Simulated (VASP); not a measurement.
# Gap, carriers and strain in CdCl2, part 6 of 11

Aim: the gap of CdCl2, the masses at its band edges and their response to strain. The start is a cell from a database of measured crystal structures.

VASP 6.6.1, plane waves and PAW; the level of theory is named at each step.

So far, least gap on mesh and path (eV): step 3 (bands on a dense mesh, PBEsol) 3.39; step 5 (bands with spin-orbit coupling, PBEsol, spin-orbit coupling) 3.38; step 8 (bands on the mesh of the strain series, PBEsol) 3.39.

The database entry behind the starting cell has ideal inner coordinates that were not refined, so it need not match the best structure at ambient conditions.

## (9) Strained cell, atoms relaxed, strain hydrostatic -0.5 %

Level of this step: PBEsol; plane waves and PAW (Cd, Cl) (VASP).

Strain can move atoms inside the cell where symmetry leaves them free, so a relaxation comes before the gap is read.

The input, INCAR:

```
SYSTEM = CdCl2
PREC = Accurate
ENCUT = 400
EDIFF = 1E-06
NELM = 100
ISMEAR = 0
SIGMA = 0.02
LREAL = .FALSE.
ALGO = Normal
GGA = PS
NBANDS = 19
LORBIT = 11
LWAVE = .FALSE.
LCHARG = .FALSE.
KPAR = 4
IBRION = 2
NSW = 30
ISIF = 2
EDIFFG = -0.003
```

The input, POSCAR:

```
CdCl2
1.0
    1.9153750418      1.1058422965      5.7909000000
   -1.9153750418      1.1058422965      5.7909000000
    0.0000000000     -2.2116845921      5.7909000000
Cd Cl
1 2
Direct
    0.0000000000      0.0000000000      0.0000000000
    0.2525217022      0.2525217022      0.2525217022
    0.7474782978      0.7474782978      0.7474782978
```

The input, KPOINTS:

```
Automatic mesh
0
Gamma
8 8 8
0 0 0
```

Potentials, in the order of the species: Cd and Cl (PBE family, release 64).

Run with:

```console
mpirun -np 4 vasp_std
```

What it wrote:

```text
[... set-up lines as in an earlier step ...]
 entering main loop
       N       E                     dE             d eps       ncg     rms          rms(c)
DAV:   1     0.159074922162E+03    0.15907E+03   -0.11460E+04  2526   0.101E+03
DAV:   2     0.405660714625E+00   -0.15867E+03   -0.15382E+03  3042   0.268E+02
DAV:   3    -0.886588098269E+01   -0.92715E+01   -0.92417E+01  2922   0.674E+01
DAV:   4    -0.895938455361E+01   -0.93504E-01   -0.93474E-01  3144   0.706E+00
DAV:   5    -0.896068945336E+01   -0.13049E-02   -0.13049E-02  3121   0.796E-01    0.865E+00
DAV:   6    -0.845086617091E+01    0.50982E+00   -0.89568E-01  2753   0.140E+01    0.696E+00
DAV:   7    -0.841571328542E+01    0.35153E-01   -0.32866E-01  2850   0.443E+00    0.317E+00
DAV:   8    -0.841312101465E+01    0.25923E-02   -0.71107E-02  2770   0.325E+00    0.587E-01
DAV:   9    -0.841184728588E+01    0.12737E-02   -0.91139E-03  2816   0.139E+00    0.221E-01
DAV:  10    -0.841189577514E+01   -0.48489E-04   -0.78020E-04  2938   0.220E-01    0.406E-02
DAV:  11    -0.841189216441E+01    0.36107E-05   -0.10773E-04  2839   0.122E-01    0.224E-02
DAV:  12    -0.841190317094E+01   -0.11007E-04   -0.20940E-05  2621   0.387E-02    0.627E-03
DAV:  13    -0.841190345896E+01   -0.28802E-06   -0.23016E-06  3044   0.189E-02
   1 F= -.84119035E+01 E0= -.84119035E+01  d E =-.841190E+01
 curvature:   0.00 expect dE= 0.000E+00 dE for cont linesearch  0.000E+00
 trial: gam= 0.00000 g(F)=  0.101E-02 g(S)=  0.000E+00 ort = 0.000E+00 (trialstep = 0.100E+01)
 search vector abs. value=  0.101E-02
 bond charge predicted
       N       E                     dE             d eps       ncg     rms          rms(c)
DAV:   1    -0.841246436521E+01   -0.56119E-03   -0.89119E-02  2482   0.141E+00    0.165E-01
DAV:   2    -0.841275986128E+01   -0.29550E-03   -0.32571E-03  2747   0.344E-01    0.558E-02
DAV:   3    -0.841275125580E+01    0.86055E-05   -0.28658E-05  3097   0.390E-02    0.370E-02
DAV:   4    -0.841274795535E+01    0.33004E-05   -0.37955E-05  2669   0.336E-02    0.102E-02
DAV:   5    -0.841274797777E+01   -0.22421E-07   -0.57210E-06  2623   0.140E-02
   2 F= -.84127480E+01 E0= -.84127480E+01  d E =-.844519E-03
 trial-energy change:   -0.000845  1 .order   -0.000843   -0.001006   -0.000679
 step:   3.0754(harm=  3.0754)  dis= 0.01515  next Energy=    -8.413451 (dE=-0.155E-02)
 bond charge predicted
       N       E                     dE             d eps       ncg     rms          rms(c)
DAV:   1    -0.841224185740E+01    0.50610E-03   -0.38482E-01  2482   0.292E+00    0.337E-01
DAV:   2    -0.841352373669E+01   -0.12819E-02   -0.14137E-02  2750   0.716E-01    0.116E-01
DAV:   3    -0.841348834214E+01    0.35395E-04   -0.12455E-04  3087   0.815E-02    0.771E-02
DAV:   4    -0.841347475195E+01    0.13590E-04   -0.15673E-04  2652   0.683E-02    0.218E-02
DAV:   5    -0.841347468831E+01    0.63645E-07   -0.24021E-05  2617   0.287E-02    0.105E-02
DAV:   6    -0.841347331217E+01    0.13761E-05   -0.23793E-06  2126   0.921E-03    0.316E-03
DAV:   7    -0.841347298073E+01    0.33144E-06   -0.23639E-06  2116   0.814E-03
   3 F= -.84134730E+01 E0= -.84134730E+01  d E =-.156952E-02
 curvature:  -1.54 expect dE=-0.115E-05 dE for cont linesearch -0.115E-05
 trial: gam=-0.02650 g(F)=  0.747E-06 g(S)=  0.000E+00 ort = 0.274E-04 (trialstep = 0.142E+01)
 search vector abs. value=  0.654E-09
 reached required accuracy - stopping structural energy minimisation
```

The job ended after 31 s (4 MPI ranks of AMD EPYC 9R45, shared host; peak memory 1 GiB).

From OUTCAR (step 9):

```text
   ENCUT  =  400.0 eV  29.40 Ry    5.42 a.u.  10.11 10.11 10.11*2*pi/ulx,y,z

   NELECT =      26.0000    total number of electrons

 E-fermi :  -0.1170

 k-point     1 :       0.0000    0.0000    0.0000
  band No.  band energies     occupation
    ...
      9      -0.9214      2.00000
     10      -0.9214      2.00000
     11      -0.4460      2.00000
     12      -0.4435      2.00000
     13      -0.4435      2.00000
     14       3.1781      0.00000
     15       5.7455      0.00000
     16       8.7123      0.00000
     17       8.7123      0.00000
     18      10.7959      0.00000
    ...

  Total        0.0214437      0.0214437      0.1988819      0.0000000      0.0000000      0.0000000
  in kB        0.4668368      0.4668368      4.3297369      0.0000000      0.0000000      0.0000000
  external PRESSURE =       1.7544702 kB  Pullay stress =       0.0000000 kB

 POSITION                                       TOTAL-FORCE (eV/Angst)
 -----------------------------------------------------------------------------------
      0.00000      0.00000      0.00000        -0.000000      0.000000     -0.000000
      0.00000      0.00000      4.37183         0.000000     -0.000000     -0.002782
      0.00000      0.00000     13.00087         0.000000      0.000000      0.002782
 -----------------------------------------------------------------------------------
    total drift:                               -0.000000      0.000000     -0.000000

  FREE ENERGIE OF THE ION-ELECTRON SYSTEM (eV)
  ---------------------------------------------------
  free  energy   TOTEN  =        -8.4134729807 eV

  energy  without entropy=       -8.4134729807  energy(sigma->0) =       -8.41347298

[... 3 parts as in an earlier step ...]

[... 14 further parts left out ...]
```

CONTCAR:

```
CdCl2
   1.00000000000000
     1.9153750418000000    1.1058422965000001    5.7908999999999997
    -1.9153750418000000    1.1058422965000001    5.7908999999999997
     0.0000000000000000   -2.2116845921000001    5.7908999999999997
  Cd              Cl
     1     2
Direct
     0.0000000000000000    0.0000000000000000    0.0000000000000000
     0.2516495445727915    0.2516495445727915    0.2516495445727915
     0.7483504554272086    0.7483504554272086    0.7483504554272086
```

The steps of the relaxation:

```
step  energy less that of the first step (eV)  largest force (eV/Å)
   1                                   0.0000                0.1021
   2                                  -0.0008                0.0689
   3                                  -0.0016                0.0028
```

The atoms that moved most (Å):

```
atom     dx     dy      dz  length
 Cl3  0.000  0.000   0.015   0.015
 Cl2  0.000  0.000  -0.015   0.015
```

The relaxed structure:

```
Cd Cl
1.0
     1.91538    1.10584    5.79090
    -1.91538    1.10584    5.79090
     0.00000   -2.21168    5.79090
Cd Cl
1 2
Cartesian
  0.0000 0.0000 0.0000
  0.0000 0.0000 4.3718
  0.0000 0.0000 13.0009
```

Numbers from this step:

* SCF cycles: 25
* bands: 19
* free energy (TOTEN): -8.413 eV
* Fermi energy: -0.117 eV
* pressure: 0.1754 GPa
* gap on the k-mesh: 3.401 eV
* least direct gap on the k-mesh: 3.622 eV

The relaxation ends 0.5 meV an atom lower, with a largest force of 0.0028 eV/Å.

## (10) Bands of the strained cell, strain hydrostatic -0.5 %

The gap is read at the strained, relaxed geometry.

Changes to INCAR since step 9:

```diff
@@ -10,3 +10,3 @@
 GGA = PS
-NBANDS = 19
+NBANDS = 26
 LORBIT = 11
@@ -15,5 +15,2 @@
 KPAR = 4
-IBRION = 2
-NSW = 30
 ISIF = 2
-EDIFFG = -0.003
```

The input, POSCAR:

```
CdCl2
1.0
    1.9153750418      1.1058422965      5.7909000000
   -1.9153750418      1.1058422965      5.7909000000
    0.0000000000     -2.2116845921      5.7909000000
Cd Cl
1 2
Direct
    0.0000000000      0.0000000000      0.0000000000
    0.2516495446      0.2516495446      0.2516495446
    0.7483504554      0.7483504554      0.7483504554
```

KPOINTS is that of step 9.

The input, KPOINTS_OPT:

```
Line mode
16
Line-mode
Reciprocal
  0.00000000   0.00000000   0.00000000 GAMMA
  0.50000000   0.00000000   0.00000000 L

  0.50000000   0.00000000   0.00000000 L
  0.50000000   0.19097768  -0.19097768 B1

  0.80902232   0.50000000   0.19097768 B
  0.50000000   0.50000000   0.50000000 Z

  0.50000000   0.50000000   0.50000000 Z
  0.00000000   0.00000000   0.00000000 GAMMA

  0.00000000   0.00000000   0.00000000 GAMMA
  0.34548884   0.00000000  -0.34548884 X

  0.65451116   0.34548884   0.00000000 Q
  0.50000000   0.50000000   0.00000000 F

  0.50000000   0.50000000   0.00000000 F
  0.65451116   0.65451116   0.19097768 P1

  0.65451116   0.65451116   0.19097768 P1
  0.50000000   0.50000000   0.50000000 Z

  0.50000000   0.00000000   0.00000000 L
  0.80902232   0.34548884   0.34548884 P
```

Run with:

```console
mpirun -np 4 vasp_std
```

What it wrote:

```text
[... set-up lines as in an earlier step ...]
 entering main loop
       N       E                     dE             d eps       ncg     rms          rms(c)
DAV:   1     0.153273547244E+03    0.15327E+03   -0.10800E+04  3532   0.734E+02
DAV:   2    -0.512204321810E+00   -0.15379E+03   -0.14644E+03  4084   0.213E+02
DAV:   3    -0.889688682469E+01   -0.83847E+01   -0.83474E+01  4176   0.514E+01
DAV:   4    -0.896665796328E+01   -0.69771E-01   -0.69751E-01  4166   0.477E+00
DAV:   5    -0.896763225754E+01   -0.97429E-03   -0.97425E-03  4264   0.562E-01    0.846E+00
DAV:   6    -0.845550272794E+01    0.51213E+00   -0.68403E-01  3956   0.102E+01    0.684E+00
DAV:   7    -0.841705913659E+01    0.38444E-01   -0.23305E-01  4046   0.295E+00    0.321E+00
DAV:   8    -0.841411372791E+01    0.29454E-02   -0.48670E-02  4078   0.205E+00    0.558E-01
DAV:   9    -0.841344996988E+01    0.66376E-03   -0.54707E-03  4096   0.851E-01    0.233E-01
DAV:  10    -0.841345796824E+01   -0.79984E-05   -0.50670E-04  3958   0.170E-01    0.434E-02
DAV:  11    -0.841346767060E+01   -0.97024E-05   -0.12414E-04  3886   0.100E-01    0.302E-02
DAV:  12    -0.841347232672E+01   -0.46561E-05   -0.17174E-05  3726   0.266E-02    0.101E-02
DAV:  13    -0.841347278740E+01   -0.46068E-06   -0.17360E-06  3846   0.112E-02
   1 F= -.84134728E+01 E0= -.84134728E+01  d E =-.577441E-36
 Start KPOINTS_OPT (optional k-point list driver)
k-point batch [1-65\144]
       N       E                     dE             ncg
DAV:   1     0.179059635897E+04   -0.26878E+05     3476
DAV:   2    -0.839972210450E+04   -0.10190E+05     4066
DAV:   3    -0.896711809293E+04   -0.56740E+03     4106
DAV:   4    -0.897192809420E+04   -0.48100E+01     4146
DAV:   5    -0.897199532598E+04   -0.67232E-01     4234
DAV:   6    -0.897199657596E+04   -0.12500E-02     4148
DAV:   7    -0.897199660250E+04   -0.26537E-04     4246
DAV:   8    -0.897199660301E+04   -0.51216E-06     3102
[...]
k-point batch [131-144\144]
       N       E                     dE             ncg
DAV:   1     0.355883276208E+05   -0.10408E+05      752
DAV:   2     0.335046961923E+05   -0.20836E+04      878
DAV:   3     0.333917396793E+05   -0.11296E+03      930
DAV:   4     0.333907655733E+05   -0.97411E+00      904
DAV:   5     0.333907510034E+05   -0.14570E-01      904
DAV:   6     0.333907507264E+05   -0.27703E-03      928
DAV:   7     0.333907507205E+05   -0.58657E-05      920
DAV:   8     0.333907507204E+05   -0.11035E-06      680
```

Elapsed: 47 s, on 4 MPI ranks; peak memory 1.2 GiB.

From OUTCAR (step 10):

```text
   NELECT =      26.0000    total number of electrons

 E-fermi :  -0.0515

 k-point     1 :       0.0000    0.0000    0.0000
  band No.  band energies     occupation
    ...
      9      -0.9214      2.00000
     10      -0.9214      2.00000
     11      -0.4460      2.00000
     12      -0.4435      2.00000
     13      -0.4435      2.00000
     14       3.1781      0.00000
     15       5.7453      0.00000
     16       8.7124      0.00000
     17       8.7124      0.00000
     18      10.7964      0.00000
    ...

  Total        0.0287994      0.0287994      0.2052265      0.0000000      0.0000000      0.0000000
  in kB        0.6269753      0.6269753      4.4678615      0.0000000      0.0000000      0.0000000
  external PRESSURE =       1.9072707 kB  Pullay stress =       0.0000000 kB

 POSITION                                       TOTAL-FORCE (eV/Angst)
 -----------------------------------------------------------------------------------
      0.00000      0.00000      0.00000         0.000000     -0.000000      0.000000
      0.00000      0.00000      4.37183         0.000000     -0.000000     -0.001977
      0.00000      0.00000     13.00087         0.000000      0.000000      0.001977
 -----------------------------------------------------------------------------------
    total drift:                                0.000000      0.000000      0.000000

  FREE ENERGIE OF THE ION-ELECTRON SYSTEM (eV)
  ---------------------------------------------------
  free  energy   TOTEN  =        -8.4134727874 eV

  energy  without entropy=       -8.4134727874  energy(sigma->0) =       -8.41347279

[... 8 parts as in an earlier step ...]

[... 9 further parts left out ...]
```

This step gave:

```
SCF cycles                        : 13
bands                             : 26
Fermi energy                      : -0.0515 eV
pressure                          : 0.1907 GPa
least gap on mesh and path        : 3.401 eV
least direct gap on mesh and path : 3.622 eV
```

Electronic bands along the path, in eV, zero at the valence-band top; v1 is the highest filled band, c1 the lowest empty one:

```
          point     v4     v3     v2     v1    c1    c2    c3    c4
              Γ  -0.70  -0.22  -0.22  -0.22  3.40  5.97  8.94  8.94
0.53 of the way  -1.42  -1.16  -0.32  -0.31  4.87  7.14  8.32  9.78
              L  -1.64  -1.56  -0.68  -0.35  4.98  7.28  9.26  9.77
0.47 of the way  -1.97  -1.85  -0.50  -0.50  5.26  8.06  9.09  9.24
             B1  -2.15  -1.76  -0.48  -0.35  5.24  8.02  8.43  9.49
      jump to B  -2.15  -1.76  -0.48  -0.35  5.24  8.02  8.43  9.49
0.53 of the way  -1.30  -0.90  -0.69  -0.22  5.00  7.60  8.33  9.08
              Z  -0.83  -0.83  -0.10  -0.10  4.55  6.05  9.25  9.25
0.53 of the way  -0.76  -0.71  -0.16  -0.16  3.91  6.02  9.06  9.06
              Γ  -0.70  -0.22  -0.22  -0.22  3.40  5.97  8.94  8.94
0.47 of the way  -1.77  -0.99  -0.66  -0.02  4.97  7.48  7.86  9.59
              X  -2.33  -1.78  -0.48  -0.37  5.27  8.17  8.38  9.79
      jump to Q  -2.33  -1.78  -0.48  -0.37  5.27  8.17  8.38  9.79
0.47 of the way  -2.03  -1.28  -0.38  -0.14  4.82  7.19  8.57  9.39
              F  -1.75  -1.22  -0.09   0.00  4.41  6.48  8.81  9.44
0.53 of the way  -1.74  -1.24  -0.10  -0.07  4.45  6.57  8.85  9.48
             P1  -1.70  -1.26  -0.23  -0.14  4.54  6.77  8.95  9.59
0.47 of the way  -1.27  -0.92  -0.72  -0.12  4.91  7.23  8.70  9.64
              Z  -0.83  -0.83  -0.10  -0.10  4.55  6.05  9.25  9.25
      jump to L  -1.64  -1.56  -0.68  -0.35  4.98  7.28  9.26  9.77
0.47 of the way  -1.61  -1.52  -0.55  -0.28  4.84  7.16  9.19  9.56
              P  -1.70  -1.26  -0.23  -0.14  4.54  6.77  8.95  9.59
```

Of the projections kept (Cd, Cl), the largest for each band there; the rest of the weight can lie on other orbitals:

```
point       v4       v3       v2       v1       c1       c2       c3       c4
    Γ  Cl 0.97  Cl 0.99  Cl 0.86  Cl 0.86  Cd 0.51  Cd 0.72  Cd 0.94  Cd 0.94
    L  Cl 0.94  Cl 0.93  Cl 0.86  Cl 0.87  Cd 0.61  Cd 0.56  Cd 0.50  Cl 0.53
   B1  Cl 0.84  Cl 0.89  Cl 0.89  Cl 0.89  Cd 0.58  Cd 0.59  Cl 0.60  Cd 0.50
    B  Cl 0.84  Cl 0.89  Cl 0.89  Cl 0.89  Cd 0.58  Cd 0.59  Cl 0.60  Cd 0.50
    Z  Cl 0.97  Cl 0.97  Cl 0.86  Cl 0.86  Cl 0.56  Cd 0.58  Cd 0.93  Cd 0.93
    Γ  Cl 0.97  Cl 0.99  Cl 0.86  Cl 0.86  Cd 0.51  Cd 0.72  Cd 0.94  Cd 0.94
```

Between step 8 and this run (strain hydrostatic -0.5 %) the value for the least gap on mesh and path moves from 3.39 eV to 3.40 eV.

## (11) Strained cell, atoms relaxed, strain hydrostatic 0.5 %

Changes to INCAR since step 10:

```diff
@@ -10,3 +10,3 @@
 GGA = PS
-NBANDS = 26
+NBANDS = 19
 LORBIT = 11
@@ -15,2 +15,5 @@
 KPAR = 4
+IBRION = 2
+NSW = 30
 ISIF = 2
+EDIFFG = -0.003
```

The input, POSCAR:

```
CdCl2
1.0
    1.9346250422      1.1169562895      5.8491000000
   -1.9346250422      1.1169562895      5.8491000000
    0.0000000000     -2.2339125779      5.8491000000
Cd Cl
1 2
Direct
    0.0000000000      0.0000000000      0.0000000000
    0.2525217022      0.2525217022      0.2525217022
    0.7474782978      0.7474782978      0.7474782978
```

KPOINTS is that of step 10.

Run with:

```console
mpirun -np 4 vasp_std
```

What it wrote:

```text
[... set-up lines as in an earlier step ...]
 entering main loop
       N       E                     dE             d eps       ncg     rms          rms(c)
DAV:   1     0.160531131750E+03    0.16053E+03   -0.11301E+04  2545   0.100E+03
DAV:   2     0.740831557786E+00   -0.15979E+03   -0.15547E+03  2992   0.267E+02
DAV:   3    -0.888047032769E+01   -0.96213E+01   -0.95906E+01  2856   0.681E+01
DAV:   4    -0.898307460246E+01   -0.10260E+00   -0.10256E+00  3210   0.734E+00
[...]
DAV:  11    -0.841404070987E+01   -0.12515E-05   -0.91930E-05  2801   0.105E-01    0.215E-02
DAV:  12    -0.841405322885E+01   -0.12519E-04   -0.21516E-05  2618   0.405E-02    0.503E-03
DAV:  13    -0.841405348765E+01   -0.25880E-06   -0.24047E-06  3111   0.191E-02
   1 F= -.84140535E+01 E0= -.84140535E+01  d E =-.841405E+01
[...]
2 F= -.84148408E+01 E0= -.84148408E+01  d E =-.787305E-03
[...]
3 F= -.84155686E+01 E0= -.84155686E+01  d E =-.151509E-02
[...]
4 F= -.84156089E+01 E0= -.84156089E+01  d E =-.155545E-02
[...]
reached required accuracy - stopping structural energy minimisation
```

Run time: 46 s. Hardware: 4 MPI ranks; peak memory 1.1 GiB; 3 min of CPU time.

From OUTCAR (step 11):

```text
  Total       -0.3635294     -0.3635294      0.0463426      0.0000000      0.0000000      0.0000000
  in kB       -7.6802755     -7.6802755      0.9790795      0.0000000      0.0000000      0.0000000
  external PRESSURE =      -4.7938239 kB  Pullay stress =       0.0000000 kB

 POSITION                                       TOTAL-FORCE (eV/Angst)
 -----------------------------------------------------------------------------------
     -1.93463     -1.11696     11.69820         0.000000      0.000000     -0.000000
      0.00000      0.00000      4.44709         0.000000     -0.000000     -0.001452
      0.00000      0.00000     13.10021         0.000000      0.000000      0.001452
 -----------------------------------------------------------------------------------
    total drift:                               -0.000000     -0.000000      0.000000

  FREE ENERGIE OF THE ION-ELECTRON SYSTEM (eV)
  ---------------------------------------------------
  free  energy   TOTEN  =        -8.4156089395 eV

  energy  without entropy=       -8.4156089395  energy(sigma->0) =       -8.41560894

[... 2 parts as in an earlier step ...]

[... 2 further parts left out ...]
[key lines of the parts left out:]
E-fermi :  -0.3391
```

Relaxation path:

```
step  energy less that of the first step (eV)  largest force (eV/Å)
   1                                   0.0000                0.0978
   2                                  -0.0008                0.0682
   3                                  -0.0015                0.0164
   4                                  -0.0016                0.0015
```

The atoms that moved most (Å):

```
atom     dx     dy      dz  length
 Cl2  0.000  0.000   0.016   0.016
 Cl3  0.000  0.000  -0.016   0.016
```

Final coordinates:

```cif
data_structure
_symmetry_space_group_name_H-M 'P 1'
_symmetry_Int_Tables_number 1
_cell_length_a 6.2612
_cell_length_b 6.2612
_cell_length_c 6.2612
_cell_angle_alpha 35.996
_cell_angle_beta 35.996
_cell_angle_gamma 35.996
_cell_volume 75.84
loop_
_atom_site_label
_atom_site_type_symbol
_atom_site_fract_x
_atom_site_fract_y
_atom_site_fract_z
_atom_site_occupancy
Cd1 Cd 0.00000 0.00000 0.00000 1
Cl2 Cl 0.25343 0.25343 0.25343 1
Cl3 Cl 0.74657 0.74657 0.74657 1
```

The relaxation ends 0.5 meV an atom lower, with a largest force of 0.0015 eV/Å.

(Continued in part 7 of 11.)

[Lines on the potential files, build, host, timing and source positions are cut from VASP's logs without a mark.]

[Logs are printed without paths, hosts, clocks, repeated set-up lines and the standing remarks that a program may print on its own settings, such as how far it seeks lower states.]

[Hosts, paths, dates, database ids (printed as entryN), source tags and the programs' standing remarks are cut or masked in the printed files.]

[In band tables of VASP the shares of atoms and orbitals are scaled to a sum of 1 inside the atoms' spheres.]
